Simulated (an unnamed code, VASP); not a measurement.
# Cross-check of HgF2 between VASP and the unnamed code

Wanted: the spread between two codes on one cell, functional and k mesh. The cell is taken from a series of runs on this material, whose earlier steps may have relaxed, scaled, displaced or heated it; both programs get it as it stands.

Main program and level: unnamed code; plane waves, with VASP 6.6.1 beside it; BLYP with D3(BJ).

### 1. Starting point

Symmetry: Fm-3m, No. 225, cubic system. The conventional cell has a = 5.540 Å, b = 5.540 Å, c = 5.540 Å, α = 90.00°, β = 90.00°, γ = 90.00°. Hg has 8 F at 2.40 Å nearest. Nearest to F lie 4 Hg at 2.40 Å. Farther neighbours and most contacts between anions are not listed.

### 2. The unnamed code: relaxation of cell and atoms, BLYP with D3(BJ)

The unnamed code runs on its default PAW (the set named soft_2) files.

The relaxed volume is the usual yardstick between codes: in a stiff, nearly cubic crystal its relative difference is about their pressure difference at one cell divided by the bulk modulus.

input.yaml

```yaml
crystal:
  lattice:
    - [0.0, 2.77, 2.77]
    - [2.77, 0.0, 2.77]
    - [2.77, 2.77, 0.0]
  atoms:
    - { symbol: Hg, position: [0.0, 0.0, 0.0] }
    - { symbol: F, position: [0.25, 0.25, 0.25] }
    - { symbol: F, position: [0.75, 0.75, 0.75] }
kpoints:
  mp_grid: { grid: [8, 8, 8] }
hamiltonian:
  xc: blyp
  dispersion: d3bj
scf:
  occupations: { method: gaussian, width: 0.02 }
output:
  forces: true
  stress: true
  eigenvalues: true
relax:
  adjacent_minimum: "off"
  f_tol: 0.005
  max_steps: 60
  cell: { stress_tol: 0.03 }
```

On the command line:

```console
dft run input.yaml --threads 4 --pin off --max-ram 8192MiB --backend cpu --events-out ev --progress --plain --runs-dir out
```

Numbers of over 12 decimals in the logs are rounded to 6 here.

Log:

```text
Engine: dft, aarch64-unknown-linux-gnu
Pseudopotentials: kind: paw
Pseudopotential: Hg, paw, valence charge 20, recommended cutoff 420 eV (normal), Hg.paw
Pseudopotential: F, paw, valence charge 7, recommended cutoff 420 eV (normal), F.paw
Functional definition: BLYP
  parameter beta = 0.0042
  parameter a = 0.04918
  parameter b = 0.132
  parameter c = 0.2533
  parameter d = 0.349
  exchange = b88_x(beta = beta)
  correlation = lyp_c(a = a, b = b, c = c, d = d)
Crystal: 3 atoms, lattice volume = 42.508 Å³
Basis set: ecut = 420 eV, 869 PW (Γ), exchange–correlation on 54×54×54 points (8 copies of the dense FFT grid, shifted against one another)
Bands: 21, of which v1, the nominal top of the filled ones, is band 17 counted from 1 (16 counted from 0)
Symmetry: 48 space group operations
Space group: Fm-3m (ITA 225), of the structure as read, at distance tolerance 3.5e-5 Å
k-points: 29 of 512
Non-local potential: Hg, projectors of the file, l = 0: 3, l = 1: 2, l = 2: 2, l = 3: 1
Non-local potential: F, projectors of the file, l = 0: 2, l = 1: 2, l = 2: 1
PAW form: soft (Blöchl's): semilocal exchange-correlation on the pseudo side does not see the compensation charge
PAW frozen core: Hg, regenerated for the run's functional, and the local potential with it (the file was generated under x = pbe(κ = 0.804, μ = 0.219515), c = pbe(β = 0.066725))
PAW frozen core: F, regenerated for the run's functional, and the local potential with it (the file was generated under x = pbe(κ = 0.804, μ = 0.219515), c = pbe(β = 0.066725))
PAW one-centre angular grid: Hg, 590 points (default); XC on 64 Gauss nodes
PAW one-centre angular grid: F, 110 points (default); XC on 64 Gauss nodes
Initial density: superposition of atomic densities (neutral atoms: chi_scale 0, normalization atom), corrected by the library's trained network
Initial wavefunctions: pseudopotential atomic-orbital guess
Functional: x = b88, c = lyp
SCF iter   1: F=—  HF=-15462.164928 eV  |F-HF|=—  |Δ(HF+E_count)|=         —  Δρ=1.41e-2  dr2=4.81e-2  ethr=1.77e-3  ⟨swp⟩=5.1  Hψ=2581  notcnv=0
preconditioner: auto → none  [insulator: Δε(μ)=1.012 eV  Ē_g=15.041 eV  σ=0.020 eV  W_gap=1.00  n_scr=14 (ndim 8)  ℏωp=29.0 eV  f_vac=0.141  D(μ)=0.00/eV (n_scr^D=0)  ε∞_Penn≈4.7]
SCF iter   2: F=—  HF=-15462.159878 eV  |F-HF|=—  |Δ(HF+E_count)|=   5.05e-3  Δρ=8.81e-3  dr2=2.48e-2  ethr=1.42e-4  ⟨swp⟩=2.1  Hψ=1337  notcnv=0
SCF iter   3: F=—  HF=-15462.153267 eV  |F-HF|=—  |Δ(HF+E_count)|=   6.61e-3  Δρ=1.11e-3  dr2=1.06e-4  ethr=7.28e-5  ⟨swp⟩=2.2  Hψ=993  notcnv=0
SCF iter   4: F=—  HF=-15462.153335 eV  |F-HF|=—  |Δ(HF+E_count)|=   6.80e-5  Δρ=6.86e-5  dr2=1.19e-6  ethr=3.13e-7  ⟨swp⟩=2.0  Hψ=976  notcnv=0
SCF iter   5: F=—  HF=-15462.153686 eV  |F-HF|=—  |Δ(HF+E_count)|=   3.51e-4  Δρ=2.48e-5  dr2=9.98e-8  ethr=2.94e-10  ⟨swp⟩=3.9  Hψ=2831  notcnv=0
SCF iter   6: F=-15462.153686 eV  HF=-15462.153686 eV  |F-HF|=2.75e-8  |Δ(HF+E_count)|=   1.79e-7  Δρ=1.00e-5  dr2=3.07e-8  ethr=2.93e-10  ⟨swp⟩=2.0  Hψ=2281  notcnv=0
SCF 1 converged in 6 iterations: F = -15462.153686 eV  dr2 = 3.07e-8
  greatest PAW one-centre occupation: 1.000 electrons in one spin orbital (limit 2), on the Hg atom at site 0 (counted from 0), in its partial waves of l = 0
relax step   1: F+E_penalty+E_count = -15462.15368584 eV  Δ(F+E_penalty+E_count) = +0.000e0 eV  max|allowed force component| = 3.084e-18 eV/Å  Δτ_max = 0.0000 Å  P = +4.932 GPa  Ω = 42.508 Å³  (6 SCF iters, dr2 threshold 1.00e-7 eV, accepted)
[...]
relax step   5: F+E_penalty+E_count = -15462.18381808 eV  Δ(F+E_penalty+E_count) = -1.082e-2 eV  max|allowed force component| = 4.202e-17 eV/Å  Δτ_max = 0.0000 Å  P = +0.427 GPa  Ω = 44.395 Å³  stress off target by 4.27e-1 GPa  SCF on the basis re-selected at this cell (its energy is not comparable with the rows above)  (7 SCF iters)
[...]
relax step   6: F+E_penalty+E_count = -15462.18324418 eV  Δ(F+E_penalty+E_count) = +5.739e-4 eV  max|allowed force component| = 4.742e-17 eV/Å  Δτ_max = 0.0000 Å  P = +0.039 GPa  Ω = 44.575 Å³  energy of the carried Pulay correction = -8.356e-4 eV  (5 SCF iters, dr2 threshold 3.00e-7 eV, accepted)
[...]
relax step   7: F+E_penalty+E_count = -15462.18316215 eV  Δ(F+E_penalty+E_count) = +8.203e-5 eV  max|allowed force component| = 5.358e-17 eV/Å  Δτ_max = 0.0000 Å  P = +0.000 GPa  Ω = 44.593 Å³  energy of the carried Pulay correction = -9.198e-4 eV  (5 SCF iters, dr2 threshold 3.71e-9 eV, accepted)
[...]
relax step   8: F+E_penalty+E_count = -15462.18413794 eV  Δ(F+E_penalty+E_count) = -9.758e-4 eV  max|allowed force component| = 4.587e-17 eV/Å  Δτ_max = 0.0000 Å  P = +0.016 GPa  Ω = 44.593 Å³  stress off target by 1.61e-2 GPa  SCF on the basis re-selected at this cell (its energy is not comparable with the rows above)  (6 SCF iters)
basis re-selected at this cell: Δ(F+E_penalty+E_count) = -9.758e-4 eV, ΔP = +0.016 GPa vs the last step (what re-selecting the basis moved, of the pressure what is left beyond the Pulay correction that the steps carried, after the strain that the cell walked since its last selection, with what the two solves' SCF thresholds leave and, on support functions, any second-order correction that the steps lacked; it is no m [...]
SCF converged after 6 iterations
Free energy (F): -15462.184138 eV
Harris-Foulkes:  -15462.184138 eV  (|F-HF|=7.28e-12)
Internal energy: -15462.184138 eV  (E = F + TS)
E sigma→0 (E₀):  -15462.184138 eV
Fermi energy:    6.820903 eV
--- Per-component energies (eV) ---
  E_band       = -499.452853
  E_kinetic    = 1011.203360
  E_local      = -3910.810165  (includes V_loc(G=0)·N_el)
  E_nonlocal   = 222.511139
  E_hartree    = 1601.631281
  E_xc         = -372.660818
  E_vxc        = -456.356165  (∫ρ·V_xc dr)
  E_paw        = -10381.859313  (= ΣΔE_a)
  E_vpaw       = -569.268221  (= ΣTr[D̂ρ^β])
  E_aug_tail   = 0.004685  (compensation charges beyond the density's cutoff)
  E_ewald      = -3631.328148
  E_disp       = -1.032137  (pairwise vdW)
  E_core_change = 0.155978  (= ΣΔE_core)
  E_smearing   = -0.000000  (= −TS)
  E_closure    = -0.000000  (closes the sum)
  Σ components = -15462.184138   (vs F -15462.184138, Δ=0.00e0)
--- Forces (eV/Å), atoms counted from 1 ---
  atom   1  Hg    -0.00000000     0.00000000     0.00000000
  atom   2  F      0.00000000    -0.00000000    -0.00000000
  atom   3  F      0.00000000     0.00000000     0.00000000
  max |Σ_I F_I| component: 1.39e-17 eV/Å
--- Stress (GPa, compression-positive) ---
        0.016110       0.000000      -0.000000
       -0.000000       0.016110      -0.000000
       -0.000000      -0.000000       0.016110
  P = ⅓ Tr σ = 0.0161 GPa (0.161 kbar)
--- Band table (eV; the first three rows and the last of 29) ---
  k-point 0: bands = [... 13 lower, 5.0904, 6.3512, 6.3512, 6.3512, 7.2902, 18.1113, 18.1113, 18.1113]
  k-point 1: bands = [... 13 lower, 5.0570, 6.1552, 6.3147, 6.3147, 7.9448, 17.2209, 18.2982, 18.2982]
  k-point 2: bands = [... 13 lower, 4.8929, 5.5599, 6.2664, 6.2664, 9.1599, 15.9633, 18.7694, 18.7694]
  k-point 28: bands = [... 13 lower, 4.9879, 4.9879, 5.3931, 6.2739, 11.3718, 16.8881, 16.8881, 17.2860]
--- Relaxed structure (6 steps of the walk, 6 accepted, 2 SCFs on fresh bases) ---
  F+E_penalty+E_count = -15462.18413794 eV   max|allowed force component| = 4.587e-17 eV/Å   (the final SCF, on the basis selected at the relaxed cell)
  cell:  # Å, volume = 44.5932 Å³
    - [0, 2.814576, 2.814576]
    - [2.814576, 0, 2.814576]
    - [2.814576, 2.814576, 0]
  atoms:
    - { symbol: Hg, position: [0, 0, 0] }
    - { symbol: F, position: [0.25, 0.25, 0.25] }
    - { symbol: F, position: [0.75, 0.75, 0.75] }
```

Wall time 5.8 s (4 threads of Arm Neoverse V1, shared host); peak memory 0.33 GiB.

### 3. VASP: relaxation of cell and atoms, BLYP with D3(BJ)

The same cell, functional (in two slightly different forms), mesh and smearing now go to VASP, with its own data sets.

Lines of VASP's logs that name or quote its potential files are left out.

INCAR

```
SYSTEM = HgF2
  AGGAC = 1.0
  AGGAX = 1.0
  ALDAC = 0.0
  ALDAX = 1.0
  ALGO = Normal
  EDIFF = 1E-6
  EDIFFG = -0.005
  ENCUT = 600
  GGA = B5
  IBRION = 2
  ISIF = 3
  ISMEAR = 0
  IVDW = 12
  LASPH = .True.
  LCHARG = .False.
  LREAL = .False.
  LWAVE = .False.
  NELM = 60
  NSW = 80
  PREC = Accurate
  SIGMA = 0.02
  VDW_A1 = 0.4298
  VDW_A2 = 4.2359
  VDW_S6 = 1.0
  VDW_S8 = 2.6996
```

POSCAR

```
HgF2
1.0
    0.0000000000      2.7700000000      2.7700000000
    2.7700000000      0.0000000000      2.7700000000
    2.7700000000      2.7700000000      0.0000000000
Hg F
1 2
Direct
    0.0000000000      0.0000000000      0.0000000000
    0.2500000000      0.2500000000      0.2500000000
    0.7500000000      0.7500000000      0.7500000000
```

KPOINTS

```
k-points
0
Gamma
  8 8 8
  0 0 0
```

PAW data sets: Hg and F (PBE family, release 64).

On the command line:

```console
mpirun -np 1 vasp_std > vasp.out
```

Log:

```text
[banner, memory and clock lines left out]
POSCAR found type information on POSCAR HgF
 POSCAR found :  2 types and       3 ions
|                                                                             |
|                                                                             |
|     You enforced a specific xc type in the INCAR file but a different       |
|     [... a line on the potential file left out ...]
|     I HOPE YOU KNOW WHAT YOU ARE DOING!                                     |
|                                                                             |

 LDA part: xc-table for (Slater(with rela. corr.)+VWN5), standard interpolation
 POSCAR, INCAR and KPOINTS ok, starting setup
 FFT: planning ... GRIDC
 FFT: planning ... GRID_SOFT
 FFT: planning ... GRID
 WAVECAR not read
 entering main loop
N       E                     dE             d eps       ncg     rms          rms(c)
DAV:   1     0.226694313898E+03    0.22669E+03   -0.16581E+04   994   0.170E+03
DAV:   2     0.993116744779E+00   -0.22570E+03   -0.21867E+03  1114   0.396E+02
DAV:   3    -0.943138909311E+01   -0.10425E+02   -0.10382E+02  1066   0.931E+01
DAV:   4    -0.949573906611E+01   -0.64350E-01   -0.64337E-01  1066   0.743E+00
DAV:   5    -0.949600909586E+01   -0.27003E-03   -0.27003E-03  1060   0.446E-01    0.107E+01
DAV:   6    -0.740866318154E+01    0.20873E+01   -0.69517E+00  1263   0.379E+01    0.794E+00
DAV:   7    -0.739800834850E+01    0.10655E-01   -0.61174E-01   986   0.899E+00    0.503E+00
DAV:   8    -0.737635905864E+01    0.21649E-01   -0.14787E-01  1014   0.411E+00    0.632E-01
DAV:   9    -0.737018587615E+01    0.61732E-02   -0.24448E-02  1066   0.199E+00    0.120E-01
DAV:  10    -0.737035412607E+01   -0.16825E-03   -0.34386E-03  1005   0.897E-01    0.878E-02
DAV:  11    -0.737036195543E+01   -0.78294E-05   -0.10928E-04  1079   0.193E-01    0.425E-02
DAV:  12    -0.737038762649E+01   -0.25671E-04   -0.35970E-05   987   0.567E-02    0.138E-02
DAV:  13    -0.737038635788E+01    0.12686E-05   -0.67090E-06  1129   0.504E-02    0.514E-03
DAV:  14    -0.737038630550E+01    0.52383E-07   -0.82954E-07   523   0.130E-02
   1 F= -.84527795E+01 E0= -.84527795E+01  d E =-.845278E+01
       N       E                     dE             d eps       ncg     rms          rms(c)
DAV:   1    -0.890568951747E+01   -0.15353E+01   -0.30931E+01   990   0.627E+01    0.970E+00
DAV:   2    -0.761661144418E+01    0.12891E+01   -0.51356E+00   990   0.204E+01    0.176E+00
DAV:   3    -0.750549252622E+01    0.11112E+00   -0.32305E-01   988   0.102E+01    0.294E+00
DAV:   4    -0.749097802068E+01    0.14515E-01   -0.39201E-02   995   0.213E+00    0.225E+00
DAV:   5    -0.748474450624E+01    0.62335E-02   -0.78430E-03   988   0.805E-01    0.222E-01
DAV:   6    -0.748397262508E+01    0.77188E-03   -0.16823E-03  1279   0.876E-01    0.596E-02
DAV:   7    -0.748399420363E+01   -0.21579E-04   -0.46667E-04   986   0.235E-01    0.233E-02
DAV:   8    -0.748399744435E+01   -0.32407E-05   -0.20267E-05  1014   0.466E-02    0.160E-02
DAV:   9    -0.748399624939E+01    0.11950E-05   -0.15779E-06   542   0.248E-02    0.459E-03
DAV:  10    -0.748399602956E+01    0.21983E-06   -0.13224E-06   496   0.191E-02
   2 F= -.84905307E+01 E0= -.84905307E+01  d E =-.377512E-01
       N       E                     dE             d eps       ncg     rms          rms(c)
DAV:   1    -0.755411765933E+01   -0.70121E-01   -0.18049E+00   991   0.151E+01    0.224E+00
DAV:   2    -0.747757543622E+01    0.76542E-01   -0.31692E-01   993   0.503E+00    0.429E-01
DAV:   3    -0.747112837468E+01    0.64471E-02   -0.18668E-02  1002   0.288E+00    0.532E-01
DAV:   4    -0.747030046639E+01    0.82791E-03   -0.30614E-03   992   0.664E-01    0.417E-01
DAV:   5    -0.747010287354E+01    0.19759E-03   -0.72131E-04   990   0.320E-01    0.465E-02
DAV:   6    -0.747004111392E+01    0.61760E-04   -0.18757E-04  1245   0.276E-01    0.116E-02
DAV:   7    -0.747004313406E+01   -0.20201E-05   -0.30707E-05   986   0.592E-02    0.609E-03
DAV:   8    -0.747004359169E+01   -0.45763E-06   -0.13418E-06   509   0.137E-02
   3 F= -.84942917E+01 E0= -.84942917E+01  d E =-.415122E-01
[... lines that VASP prints between these steps are left out, but for these:]
 reached required accuracy - stopping structural energy minimisation
```

Hardware: 1 MPI rank of an x86-64 processor (model not recorded), shared host.

From OUTCAR (step 3):

```text
 ion  position               nearest neighbor table
   1  0.000  0.000  0.000-   2 2.40   3 2.40   3 2.40   3 2.40   3 2.40   2 2.40   2 2.40   2 2.40

   2  0.250  0.250  0.250-   1 2.40   1 2.40   1 2.40   1 2.40
   3  0.750  0.750  0.750-   1 2.40   1 2.40   1 2.40   1 2.40

----------------------------------------------------------------------------------------

  volume of cell :      42.5079

  direct lattice vectors                    reciprocal lattice vectors
     0.000000000  2.770000000  2.770000000    -0.180505415  0.180505415  0.180505415
     2.770000000  0.000000000  2.770000000     0.180505415 -0.180505415  0.180505415
     2.770000000  2.770000000  0.000000000     0.180505415  0.180505415 -0.180505415

 Following reciprocal coordinates:
            Coordinates               Weight
  0.000000  0.000000  0.000000      1.000000
  0.125000  0.000000  0.000000      8.000000
  0.250000  0.000000  0.000000      8.000000
  0.375000  0.000000  0.000000      8.000000
  0.500000  0.000000  0.000000      4.000000
  0.125000  0.125000  0.000000      6.000000
  0.250000  0.125000  0.000000     24.000000
  0.375000  0.125000  0.000000     24.000000
  0.500000  0.125000  0.000000     24.000000
 -0.375000  0.125000  0.000000     24.000000
 -0.250000  0.125000  0.000000     24.000000
[...]
6      -5.1242      2.00000
      7      -4.3089      2.00000
      8      -3.5501      2.00000
      9      -2.9373      2.00000
     10      -2.9373      2.00000
     11      -1.5348      2.00000
     12      -1.4320      2.00000
     13      -1.4320      2.00000
     14       1.8605      0.00000
     15       8.2313      0.00000
     16      11.0714      0.00000
     17      11.0714      0.00000

 k-point    14 :       0.3750    0.2500    0.0000
  band No.  band energies     occupation
      1     -21.5728      2.00000
      2     -21.2341      2.00000
      3      -5.5196      2.00000
      4      -5.4397      2.00000
      5      -5.3037      2.00000
      6      -4.7601      2.00000
      7      -4.2817      2.00000
      8      -3.8781      2.00000
      9      -3.2485      2.00000
     10      -3.1049      2.00000
     11      -1.7911      2.00000
     12      -1.5374      2.00000
     13      -1.4137      2.00000
     14       2.6758      0.00000
     15       7.8284      0.00000
     16      10.9913      0.00000
     17      11.3377      0.00000

 k-point    15 :       0.5000    0.2500    0.0000
  band No.  band energies     occupation
      1     -21.4723      2.00000
      2     -21.3199      2.00000
      3      -5.5861      2.00000
      4      -5.2991      2.00000
      5      -5.0879      2.00000
      6      -4.4289      2.00000
      7      -4.3529      2.00000
      8      -4.1541      2.00000
      9      -3.3905      2.00000
     10      -3.1445      2.00000
     11      -2.2661      2.00000
     12      -1.6463      2.00000
     13      -1.3841      2.00000
     14       3.3596      0.00000
     15       7.7900      0.00000
     16      10.2838      0.00000
     17      11.6474      0.00000

 k-point    16 :      -0.3750    0.2500    0.0000
  band No.  band energies     occupation
      1     -21.4219      2.00000
      2     -21.3699      2.00000
      3      -5.5517      2.00000
      4      -5.2606      2.00000
      5      -4.9358      2.00000
      6      -4.6112      2.00000
      7      -4.4556      2.00000
      8      -4.1633      2.00000
      9      -3.1655      2.00000
     10      -2.9769      2.00000
     11      -2.6485      2.00000
     12      -1.7001      2.00000
     13      -1.3742      2.00000
     14       3.4527      0.00000
     15       8.0194      0.00000
     16       9.7628      0.00000
     17      11.8659      0.00000

 [... further k-points ...]

------------------------ aborting loop because EDIFF is reached ----------------------------------------

 Edisp (eV)   -1.02425

 E8    (eV) :    -0.7116

  FORCE on cell =-STRESS in cart. coord.  units (eV):
  Direction    XX          YY          ZZ          XY          YZ          ZX
  --------------------------------------------------------------------------------------
  augment    73.71043    73.71043    73.71043    -0.00007    -0.00007    -0.00007
  -------------------------------------------------------------------------------------
  Total      -0.00933    -0.00933    -0.00933    -0.00000     0.00000     0.00000
  in kB      -0.33266    -0.33266    -0.33266    -0.00000     0.00000     0.00000
  external pressure =       -0.33 kB  Pullay stress =        0.00 kB

 VOLUME and BASIS-vectors are now :
 -----------------------------------------------------------------------------
  energy-cutoff  :      600.00
  volume of cell :       44.93
      direct lattice vectors                 reciprocal lattice vectors
    -0.000000000  2.821705607  2.821705607    -0.177197791  0.177197791  0.177197791
     2.821705607 -0.000000000  2.821705607     0.177197791 -0.177197791  0.177197791
     2.821705607  2.821705607  0.000000000     0.177197791  0.177197791 -0.177197791

 POSITION                                       TOTAL-FORCE (eV/Angst)
 -----------------------------------------------------------------------------------
      0.00000     -0.00000      0.00000        -0.000000      0.000000      0.000000
      1.41085      1.41085      1.41085        -0.000000     -0.000000     -0.000000
      4.23256      4.23256      4.23256         0.000000      0.000000      0.000000
 -----------------------------------------------------------------------------------
    total drift:                                0.000000     -0.000000      0.000000

  FREE ENERGIE OF THE ION-ELECTRON SYSTEM (eV)
  ---------------------------------------------------
  free  energy   TOTEN  =        -8.4942916772 eV

  energy  without entropy=       -8.4942916772  energy(sigma->0) =       -8.49429168

 reached required accuracy - stopping structural energy minimisation

[... 8 further parts left out ...]
```

### 4. Comparison

Known differences besides the potentials themselves: the data sets hold 34 valence electrons in the unnamed code (on its default PAW (the set named soft_2) files) and 26 in VASP; the cutoff is 420 eV in the unnamed code and 600 eV in VASP; the unnamed code makes its cores anew for this functional, VASP keeps those of its PBE data sets; VASP's log shows a relativistic correction to its local exchange, the unnamed code's none; the unnamed code adds a Pulay correction to the stress that steers its cell, VASP none. Total energies have different zeros and are not compared.

Compared:

| quantity | unnamed code | VASP | difference |
| --- | --- | --- | --- |
| volume (Å³) | 44.59 | 44.93 | -0.76 % |
| edge a after relaxation, in the typed setting (Å) | 3.980 | 3.990 | -0.25 % |

### 5. Outcome

```
difference in volume (relaxation of cell and atoms, BLYP with D3(BJ)) : -0.76 %
```

The difference in volume is -0.76 % (relaxation of cell and atoms, BLYP with D3(BJ)), within the 1.2 % picked in this series as the mark of a large difference, as far as the stopping tolerances let one tell. The data sets hold unlike numbers of valence electrons (34 in the unnamed code and 26 in VASP), so part of the differences may come from the potentials. Such differences can come from data sets, numerical settings and the points named under the comparisons, not from the functional's error against experiment.

[Lines on the potential files, build, host, timing and source positions are cut from VASP's logs without a mark.]

[Logs are printed without paths, hosts, clocks, repeated set-up lines and the standing remarks that a program may print on its own settings, such as how far it seeks lower states.]

[Hosts, paths, dates, database ids (printed as entryN), source tags and the programs' standing remarks are cut or masked in the printed files.]

[VASP runs that did not converge can be left out without a line of their own.]
